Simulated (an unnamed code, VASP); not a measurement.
## Cross-check of BeSe between VASP and the unnamed code

One calculation is typed for both programs; each brings its own data sets. How far apart do they land? The cell is taken from a series of runs on this material, whose earlier steps may have relaxed, scaled, displaced or heated it; both programs get it as it stands.

Program: the unnamed code. Level of theory: plane waves, with VASP 6.6.1 beside it; PBE. Results are calculated unless marked as measured.

### Step 1. Starting point

It takes space group F-43m (No. 216, cubic). Conventional cell: a = 5.178 Å, b = 5.178 Å, c = 5.178 Å, α = 90.00°, β = 90.00°, γ = 90.00°. Nearest to Be lie 4 Se at 2.24 Å. Nearest to Se lie 4 Be at 2.24 Å. Farther neighbours and most contacts between anions are not listed.

### Step 2. VASP: zone-centre phonons, PBE

Second derivatives magnify differences that forces hide, and they need a tight electronic threshold.

Lines of VASP's logs that name or quote its potential files are left out.

INCAR

```
SYSTEM = BeSe
PREC = Accurate
ENCUT = 600
EDIFF = 1E-08
NELM = 120
ISMEAR = 0
SIGMA = 0.01
LREAL = .FALSE.
ALGO = Normal
GGA = PE
NBANDS = 10
LORBIT = 11
LWAVE = .FALSE.
LCHARG = .FALSE.
ISIF = 2
IBRION = 8
LEPSILON = .TRUE.
LASPH = .TRUE.
GGA_COMPAT = .FALSE.
EFERMI = MIDGAP
KPAR = 2
```

POSCAR

```
BeSe
1.0
    0.0000000000      2.5888345889      2.5888345889
    2.5888345889      0.0000000000      2.5888345889
    2.5888345889      2.5888345889      0.0000000000
Be Se
1 1
Direct
    0.0000000000      0.0000000000      0.0000000000
    0.2500000000      0.2500000000      0.2500000000
```

KPOINTS

```
Automatic mesh
0
Gamma
8 8 8
0 0 0
```

The projector-augmented-wave data sets are Be and Se (PBE family, release 64).

The run is started by

```console
> mpirun -np 2 vasp_std
```

Numbers of over 12 decimals in the logs are rounded to 6 here.

Log:

```text
[banner, memory and clock lines left out]
running    2 mpi-ranks, on    1 nodes
 distrk:  each k-point on    1 cores,    2 groups
 distr:  one band on    1 cores,    1 groups

 POSCAR found type information on POSCAR BeSe
 POSCAR found :  2 types and       2 ions
 LDA part: xc-table for (Slater+PW92), standard interpolation
 POSCAR, INCAR and KPOINTS ok, starting setup
 FFT: planning ... GRIDC
 FFT: planning ... GRID_SOFT
 FFT: planning ... GRID
 WAVECAR not read
 entering main loop
       N       E                     dE             d eps       ncg     rms          rms(c)
DAV:   1     0.247639387341E+02    0.24764E+02   -0.40390E+03   580   0.761E+02
DAV:   2    -0.761644663910E+01   -0.32380E+02   -0.30304E+02   810   0.117E+02
DAV:   3    -0.896287015516E+01   -0.13464E+01   -0.13443E+01   716   0.266E+01
DAV:   4    -0.896914960123E+01   -0.62794E-02   -0.62779E-02   734   0.198E+00
DAV:   5    -0.896916901419E+01   -0.19413E-04   -0.19412E-04   722   0.108E-01    0.330E+00
DAV:   6    -0.888811386792E+01    0.81055E-01   -0.47502E-02   676   0.122E+00    0.206E+00
DAV:   7    -0.885795200249E+01    0.30162E-01   -0.87751E-02   728   0.166E+00    0.243E-01
DAV:   8    -0.885898966948E+01   -0.10377E-02   -0.21790E-03   660   0.292E-01    0.627E-02
DAV:   9    -0.885919720757E+01   -0.20754E-03   -0.24877E-04   744   0.108E-01    0.305E-02
DAV:  10    -0.885920605544E+01   -0.88479E-05   -0.17529E-05   692   0.229E-02    0.635E-03
DAV:  11    -0.885921106989E+01   -0.50145E-05   -0.73133E-06   692   0.167E-02    0.220E-03
DAV:  12    -0.885921113820E+01   -0.68302E-07   -0.29541E-07   718   0.356E-03    0.447E-04
DAV:  13    -0.885921118644E+01   -0.48248E-07   -0.50255E-08   678   0.133E-03    0.710E-04
DAV:  14    -0.885921120263E+01   -0.16189E-07   -0.38010E-09   522   0.329E-04    0.230E-05
DAV:  15    -0.885921120266E+01   -0.27683E-10   -0.30792E-10   386   0.122E-04
   1 F= -.88592112E+01 E0= -.88592112E+01  d E =0.000000E+00
 Linear response reoptimize wavefunctions to high precision
DAV:   1    -0.885921120262E+01    0.41439E-10   -0.41103E-11   438   0.458E-05
 Linear response G [H, r] |phi>, progress :
  Direction:   1
       N       E                     dE             d eps       ncg     rms
RMM:   1    -0.430106439063E+02   -0.43011E+02   -0.85567E+00  1395   0.459E+01
RMM:   2    -0.357522030440E+02    0.72584E+01   -0.25922E+00   975   0.989E+00
RMM:   3    -0.357639029797E+02   -0.11700E-01   -0.12375E-01  1007   0.904E-01
RMM:   4    -0.357548147644E+02    0.90882E-02   -0.11680E-02  1026   0.103E-01
RMM:   5    -0.357537960567E+02    0.10187E-02   -0.11752E-03  1034   0.139E-02
RMM:   6    -0.357536935944E+02    0.10246E-03   -0.14311E-04  1052   0.317E-03
RMM:   7    -0.357536812062E+02    0.12388E-04   -0.19011E-05   964   0.171E-03
RMM:   8    -0.357536795579E+02    0.16483E-05   -0.23858E-06   888   0.150E-03
RMM:   9    -0.357536795560E+02    0.18813E-08   -0.21718E-06   841   0.148E-03
RMM:  10    -0.357536795550E+02    0.98238E-09   -0.11179E-06   828   0.147E-03
RMM:  11    -0.357536795496E+02    0.53774E-08    0.48729E-06   807   0.148E-03
 Linear response G [H, r] |phi>, progress :
  Direction:   2
       N       E                     dE             d eps       ncg     rms
RMM:   1    -0.420415880034E+02   -0.42042E+02   -0.16186E+01  1385   0.449E+01
RMM:   2    -0.372176945630E+02    0.48239E+01   -0.20135E+00   969   0.893E+00
RMM:   3    -0.372329360606E+02   -0.15241E-01   -0.11853E-01  1016   0.817E-01
RMM:   4    -0.372238973482E+02    0.90387E-02   -0.11632E-02  1039   0.952E-02
RMM:   5    -0.372228780743E+02    0.10193E-02   -0.11756E-03  1059   0.133E-02
RMM:   6    -0.372227753979E+02    0.10268E-03   -0.14167E-04  1063   0.317E-03
RMM:   7    -0.372227629610E+02    0.12437E-04   -0.16964E-05   980   0.178E-03
RMM:   8    -0.372227614870E+02    0.14740E-05   -0.24183E-06   912   0.158E-03
RMM:   9    -0.372227615085E+02   -0.21502E-07   -0.26589E-06   863   0.155E-03
RMM:  10    -0.372227615074E+02    0.11077E-08   -0.26146E-06   881   0.155E-03
RMM:  11    -0.372227615142E+02   -0.68268E-08   -0.47541E-06   840   0.155E-03
 Linear response G [H, r] |phi>, progress :
  Direction:   3
       N       E                     dE             d eps       ncg     rms
RMM:   1    -0.288262684142E+02   -0.28826E+02    0.10849E+02  1356   0.444E+01
RMM:   2    -0.249959287979E+02    0.38303E+01   -0.20393E+00   955   0.880E+00
RMM:   3    -0.250050137627E+02   -0.90850E-02   -0.19826E-02   994   0.831E-01
RMM:   4    -0.250050798872E+02   -0.66125E-04   -0.24298E-04  1042   0.950E-02
RMM:   5    -0.250050842691E+02   -0.43819E-05   -0.76382E-06  1045   0.126E-02
RMM:   6    -0.250050843708E+02   -0.10169E-06   -0.12104E-06  1046   0.297E-03
RMM:   7    -0.250050843723E+02   -0.15177E-08   -0.10549E-06   957   0.162E-03
RMM:   8    -0.250050843740E+02   -0.16583E-08   -0.10801E-06   905   0.143E-03
RMM:   9    -0.250050843739E+02    0.62137E-10   -0.10026E-06   849   0.141E-03
RMM:  10    -0.250050843749E+02   -0.94881E-09   -0.88368E-07   821   0.140E-03
RMM:  11    -0.250050843779E+02   -0.29702E-08   -0.36401E-07   771   0.140E-03
 Linear response to external field (no local field effect), progress :
  Direction:   1
       N       E                     dE             d eps       ncg     rms          rms(c)
[...]
RMM:   3    -0.501713405556E+00    0.23515E-01   -0.21690E-02  3174   0.725E-01    0.700E-01
RMM:   4    -0.526832587153E+00   -0.25119E-01   -0.20562E-02  3207   0.741E-01    0.148E-01
RMM:   5    -0.540401797303E+00   -0.13569E-01   -0.46679E-04  3234   0.158E-01    0.304E-02
RMM:   6    -0.540415023092E+00   -0.13226E-04   -0.39182E-06  3346   0.127E-02    0.181E-02
RMM:   7    -0.540993280316E+00   -0.57826E-03   -0.74406E-06  3203   0.180E-02    0.183E-03
RMM:   8    -0.541016382694E+00   -0.23102E-04   -0.19434E-07  3394   0.142E-03    0.408E-04
RMM:   9    -0.541022102376E+00   -0.57197E-05   -0.50048E-08  3353   0.113E-03    0.157E-04
RMM:  10    -0.541020260970E+00    0.18414E-05   -0.73434E-09  3186   0.197E-04    0.875E-05
RMM:  11    -0.541019723113E+00    0.53786E-06    0.21300E-09  2585   0.761E-05    0.112E-05
RMM:  12    -0.541019832423E+00   -0.10931E-06    0.22978E-09  1883   0.669E-05    0.703E-07
 change of polarisation eV/A/(eV/A) component  1 :     0.971     0.245     0.139
 dielectric tensor                  component  1 :     6.063     1.276     0.724
 Linear response to external field, progress :
  Direction:   2
       N       E                     dE             d eps       ncg     rms          rms(c)
RMM:   1    -0.522527115472E+00   -0.52253E+00   -0.18883E+00  4288   0.273E+00
RMM:   2    -0.525229647064E+00   -0.27025E-02   -0.46924E-03  3176   0.382E-01    0.127E+00
RMM:   3    -0.501714080021E+00    0.23516E-01   -0.21675E-02  3173   0.725E-01    0.700E-01
RMM:   4    -0.526832614368E+00   -0.25119E-01   -0.20545E-02  3209   0.740E-01    0.148E-01
RMM:   5    -0.540401392407E+00   -0.13569E-01   -0.46582E-04  3228   0.158E-01    0.304E-02
RMM:   6    -0.540415243515E+00   -0.13851E-04   -0.38251E-06  3350   0.127E-02    0.181E-02
RMM:   7    -0.540993437160E+00   -0.57819E-03   -0.74513E-06  3209   0.180E-02    0.182E-03
RMM:   8    -0.541016635761E+00   -0.23199E-04   -0.20459E-07  3389   0.142E-03    0.409E-04
RMM:   9    -0.541022279877E+00   -0.56441E-05   -0.61734E-08  3356   0.113E-03    0.156E-04
RMM:  10    -0.541020443311E+00    0.18366E-05   -0.13820E-08  3185   0.202E-04    0.879E-05
RMM:  11    -0.541019902367E+00    0.54094E-06   -0.45043E-09  2582   0.817E-05    0.110E-05
RMM:  12    -0.541020010688E+00   -0.10832E-06   -0.33921E-09  1898   0.726E-05    0.695E-07
 change of polarisation eV/A/(eV/A) component  2 :     0.232     0.971     0.114
 dielectric tensor                  component  2 :     1.212     6.063     0.595
 Linear response to external field, progress :
  Direction:   3
       N       E                     dE             d eps       ncg     rms          rms(c)
RMM:   1    -0.522491552032E+00   -0.52249E+00   -0.18880E+00  4287   0.273E+00
RMM:   2    -0.525230066059E+00   -0.27385E-02   -0.46541E-03  3173   0.382E-01    0.127E+00
RMM:   3    -0.501714597509E+00    0.23515E-01   -0.21669E-02  3175   0.725E-01    0.700E-01
RMM:   4    -0.526833680717E+00   -0.25119E-01   -0.20546E-02  3208   0.740E-01    0.148E-01
RMM:   5    -0.540400686127E+00   -0.13567E-01   -0.46678E-04  3227   0.158E-01    0.304E-02
RMM:   6    -0.540415070051E+00   -0.14384E-04   -0.39126E-06  3349   0.127E-02    0.181E-02
RMM:   7    -0.540993387565E+00   -0.57832E-03   -0.74576E-06  3206   0.180E-02    0.182E-03
RMM:   8    -0.541016556327E+00   -0.23169E-04   -0.20131E-07  3390   0.142E-03    0.409E-04
RMM:   9    -0.541022215259E+00   -0.56589E-05   -0.54716E-08  3361   0.113E-03    0.156E-04
RMM:  10    -0.541020374822E+00    0.18404E-05   -0.10068E-08  3184   0.202E-04    0.877E-05
RMM:  11    -0.541019837691E+00    0.53713E-06    0.10060E-09  2597   0.813E-05    0.111E-05
RMM:  12    -0.541019945158E+00   -0.10747E-06    0.18346E-09  1869   0.721E-05    0.699E-07
 change of polarisation eV/A/(eV/A) component  3 :     0.180     0.204     0.971
 dielectric tensor                  component  3 :     0.938     1.063     6.063
 Linear response DOF=           2
 Linear response progress:
  Degree of freedom:   1/  2
       N       E                     dE             d eps       ncg     rms          rms(c)
RMM:   1    -0.925244671877E-02   -0.92524E-02   -0.72145E-03  4501   0.572E-01
RMM:   2    -0.803881982765E-02    0.12136E-02   -0.54967E-04  3081   0.128E-01    0.577E-02
RMM:   3    -0.801491175547E-02    0.23908E-04   -0.74550E-05  3231   0.315E-02    0.330E-02
RMM:   4    -0.806804113621E-02   -0.53129E-04   -0.73700E-05  3061   0.393E-02    0.341E-03
RMM:   5    -0.805606784497E-02    0.11973E-04   -0.11727E-05  3305   0.738E-03    0.664E-04
RMM:   6    -0.805378956807E-02    0.22783E-05    0.45129E-07  3312   0.915E-04    0.300E-04
RMM:   7    -0.805229405536E-02    0.14955E-05    0.95472E-07  3180   0.591E-04    0.544E-05
RMM:   8    -0.805240761882E-02   -0.11356E-06   -0.13368E-07  3368   0.133E-04    0.135E-05
RMM:   9    -0.805236540785E-02    0.42211E-07    0.62762E-08  3383   0.455E-05    0.512E-06
RMM:  10    -0.805237239671E-02   -0.69889E-08    0.45462E-09  3394   0.359E-05    0.470E-07
 first order change of Fermi-energy  -0.10703E+01
 force on displaced ion       1 direction 1 :  -7.253  -0.000  -0.000
 Born effective charge ion    1 direction 1 :   1.565   0.000   0.000
 Linear response progress:
  Degree of freedom:   2/  2
       N       E                     dE             d eps       ncg     rms          rms(c)
RMM:   1    -0.792035152777E-01   -0.79204E-01    0.80121E-02  4214   0.163E+00
RMM:   2    -0.789650462061E-01    0.23847E-03   -0.10610E-03  3093   0.253E-01    0.979E-02
RMM:   3    -0.793282761165E-01   -0.36323E-03   -0.11569E-05  3285   0.392E-02    0.561E-02
RMM:   4    -0.799745805568E-01   -0.64630E-03   -0.18557E-05  3150   0.393E-02    0.838E-03
RMM:   5    -0.799784473616E-01   -0.38668E-05    0.14150E-06  3341   0.714E-03    0.402E-03
RMM:   6    -0.799714923777E-01    0.69550E-05   -0.16764E-07  3401   0.716E-04    0.282E-03
RMM:   7    -0.799639757203E-01    0.75167E-05   -0.53929E-07  3252   0.916E-04    0.170E-04
RMM:   8    -0.799638992564E-01    0.76464E-07   -0.68712E-08  3417   0.190E-04    0.378E-05
RMM:   9    -0.799638715066E-01    0.27750E-07    0.42901E-08  3375   0.140E-04    0.578E-06
RMM:  10    -0.799638778989E-01   -0.63923E-08    0.53412E-09  3534   0.884E-05    0.828E-06
 first order change of Fermi-energy   0.10706E+01
 force on displaced ion       2 direction 1 :  -7.256   0.000   0.000
 Born effective charge ion    2 direction 1 :  -1.581   0.000   0.000
 Born effective charges drift removed
 Linear response finished
```

OUTCAR, selected parts (step 2):

```text
ion  position               nearest neighbor table
   1  0.000  0.000  0.000-   2 2.24   2 2.24   2 2.24   2 2.24
   2  0.250  0.250  0.250-   1 2.24   1 2.24   1 2.24   1 2.24

  LATTYP: Found a face centered cubic cell.
 ALAT       =     5.1776691778

 Subroutine GETGRP returns: Found 24 space group operations
 (whereof 24 operations were pure point group operations)

The static configuration has the point symmetry T_d .

 Found     29 irreducible k-points:

   k-points           NKPTS =     29   k-points in BZ     NKDIM =     29   number of bands    NBANDS=     10

   dimension x,y,z NGX =    30 NGY =   30 NGZ =   30
   dimension x,y,z NGXF=    60 NGYF=   60 NGZF=   60

   ENCUT  =  600.0 eV  44.10 Ry    6.64 a.u.   7.31  7.31  7.31*2*pi/ulx,y,z

   NELECT =       8.0000    total number of electrons

 k-points in reciprocal lattice and weights: Automatic mesh
   0.00000000  0.00000000  0.00000000       0.002
   0.12500000  0.00000000  0.00000000       0.016
   0.25000000  0.00000000  0.00000000       0.016
   0.37500000  0.00000000  0.00000000       0.016
   0.50000000  0.00000000  0.00000000       0.008
   0.12500000  0.12500000  0.00000000       0.012
   0.25000000  0.12500000  0.00000000       0.047
   0.37500000  0.12500000  0.00000000       0.047
   0.50000000  0.12500000  0.00000000       0.047
[...]
-0.37500000  0.50000000  0.12500000       0.023
  -0.25000000  0.50000000  0.25000000       0.012

 average (electrostatic) potential at core
       1 -36.1151       2 -54.2055

  Total        0.0406287      0.0406287      0.0406287      0.0000000     -0.0000000     -0.0000000
  in kB        1.8758592      1.8758592      1.8758592      0.0000000     -0.0000000     -0.0000000
  external PRESSURE =       1.8758592 kB  Pullay stress =       0.0000000 kB

  energy-cutoff  :      600.00
  volume of cell :       34.70
      direct lattice vectors                 reciprocal lattice vectors
     0.000000000  2.588834589  2.588834589    -0.193137098  0.193137098  0.193137098
     2.588834589  0.000000000  2.588834589     0.193137098 -0.193137098  0.193137098
     2.588834589  2.588834589  0.000000000     0.193137098  0.193137098 -0.193137098

 POSITION                                       TOTAL-FORCE (eV/Angst)
 -----------------------------------------------------------------------------------
      0.00000      0.00000      0.00000         0.000000      0.000000      0.000000
      1.29442      1.29442      1.29442        -0.000000     -0.000000     -0.000000
 -----------------------------------------------------------------------------------
    total drift:                                0.000000      0.000000      0.000000

 MACROSCOPIC STATIC DIELECTRIC TENSOR (including local field effects in DFT)
 ------------------------------------------------------
           6.062983     0.000000     0.000000
          -0.000000     6.062983    -0.000000
           0.000000    -0.000000     6.062983
 ------------------------------------------------------

 PIEZOELECTRIC TENSOR (including local field effects)  for field in x, y, z        (C/m^2)
          XX          YY          ZZ          XY          YZ          ZX
  --------------------------------------------------------------------------------
  x     0.00000    -0.00000    -0.00000     0.00000    -0.60417     0.00000
  y     0.00000     0.00000    -0.00000     0.00000     0.00000    -0.60417
  z     0.00000    -0.00000     0.00000    -0.60417     0.00000     0.00000

 BORN EFFECTIVE CHARGES (including local field effects) (in |e|, cummulative output)
 ---------------------------------------------------------------------------------
 ion    1
    1     1.57195     0.00000     0.00000
    2    -0.00000     1.57195     0.00000
    3    -0.00000    -0.00000     1.57195
 ion    2
    1    -1.57195     0.00000    -0.00000
    2     0.00000    -1.57195    -0.00000
    3     0.00000     0.00000    -1.57195

 Eigenvectors and eigenvalues of the dynamical matrix
 ----------------------------------------------------

   1 f  =   14.802969 THz    93.009800 2PiTHz  493.773908 cm-1    61.220135 meV
             X         Y         Z           dx          dy          dz
      0.000000  0.000000  0.000000     0.000000    0.947371    0.000000
      1.294417  1.294417  1.294417     0.000000   -0.320136    0.000000

   2 f  =   14.802969 THz    93.009800 2PiTHz  493.773908 cm-1    61.220135 meV
             X         Y         Z           dx          dy          dz
      0.000000  0.000000  0.000000     0.947371    0.000000    0.000000
      1.294417  1.294417  1.294417    -0.320136    0.000000    0.000000

   3 f  =   14.802969 THz    93.009800 2PiTHz  493.773908 cm-1    61.220135 meV
             X         Y         Z           dx          dy          dz
      0.000000  0.000000  0.000000     0.000000    0.000000    0.947371
      1.294417  1.294417  1.294417     0.000000    0.000000   -0.320136

   4 f/i=    0.000865 THz     0.005436 2PiTHz    0.028857 cm-1     0.003578 meV
             X         Y         Z           dx          dy          dz
      0.000000  0.000000  0.000000     0.000000   -0.320136    0.000000
      1.294417  1.294417  1.294417     0.000000   -0.947371    0.000000

   5 f/i=    0.000865 THz     0.005436 2PiTHz    0.028857 cm-1     0.003578 meV
             X         Y         Z           dx          dy          dz
      0.000000  0.000000  0.000000    -0.320136    0.000000    0.000000
      1.294417  1.294417  1.294417    -0.947371    0.000000    0.000000

   6 f/i=    0.000865 THz     0.005436 2PiTHz    0.028857 cm-1     0.003578 meV
             X         Y         Z           dx          dy          dz
      0.000000  0.000000  0.000000     0.000000    0.000000   -0.320136
      1.294417  1.294417  1.294417     0.000000    0.000000   -0.947371

 MACROSCOPIC STATIC DIELECTRIC TENSOR IONIC CONTRIBUTION
 ------------------------------------------------------
           1.776278    -0.000000    -0.000000
          -0.000000     1.776278    -0.000000
          -0.000000    -0.000000     1.776278
 ------------------------------------------------------

 ELASTIC MODULI CONTR FROM IONIC RELAXATION (kBar)
 Direction    XX          YY          ZZ          XY          YZ          ZX
 --------------------------------------------------------------------------------
 XX          -0.0000     -0.0000      0.0000      0.0000      0.0000      0.0000
 YY          -0.0000     -0.0000      0.0000     -0.0000      0.0000      0.0000
 ZZ           0.0000      0.0000     -0.0000     -0.0000     -0.0000     -0.0000
 XY           0.0000     -0.0000     -0.0000    -94.2919      0.0000      0.0000
 YZ           0.0000      0.0000     -0.0000      0.0000    -94.2919      0.0000
 ZX           0.0000      0.0000     -0.0000      0.0000      0.0000    -94.2919
 --------------------------------------------------------------------------------

 PIEZOELECTRIC TENSOR IONIC CONTR  for field in x, y, z        (C/m^2)
          XX          YY          ZZ          XY          YZ          ZX
  --------------------------------------------------------------------------------
  x    -0.00000    -0.00000     0.00000     0.00000     0.38509    -0.00000
  y    -0.00000    -0.00000     0.00000    -0.00000    -0.00000     0.38509
  z    -0.00000     0.00000     0.00000     0.38509    -0.00000    -0.00000
```

(Part 1 of 2 ends here.)

[Lines on the potential files, build, host, timing and source positions are cut from VASP's logs without a mark.]

[Logs are printed without paths, hosts, clocks, repeated set-up lines and the standing remarks that a program may print on its own settings, such as how far it seeks lower states.]

[Hosts, paths, dates, database ids (printed as entryN), source tags and the programs' standing remarks are cut or masked in the printed files.]

[VASP runs that did not converge can be left out without a line of their own.]
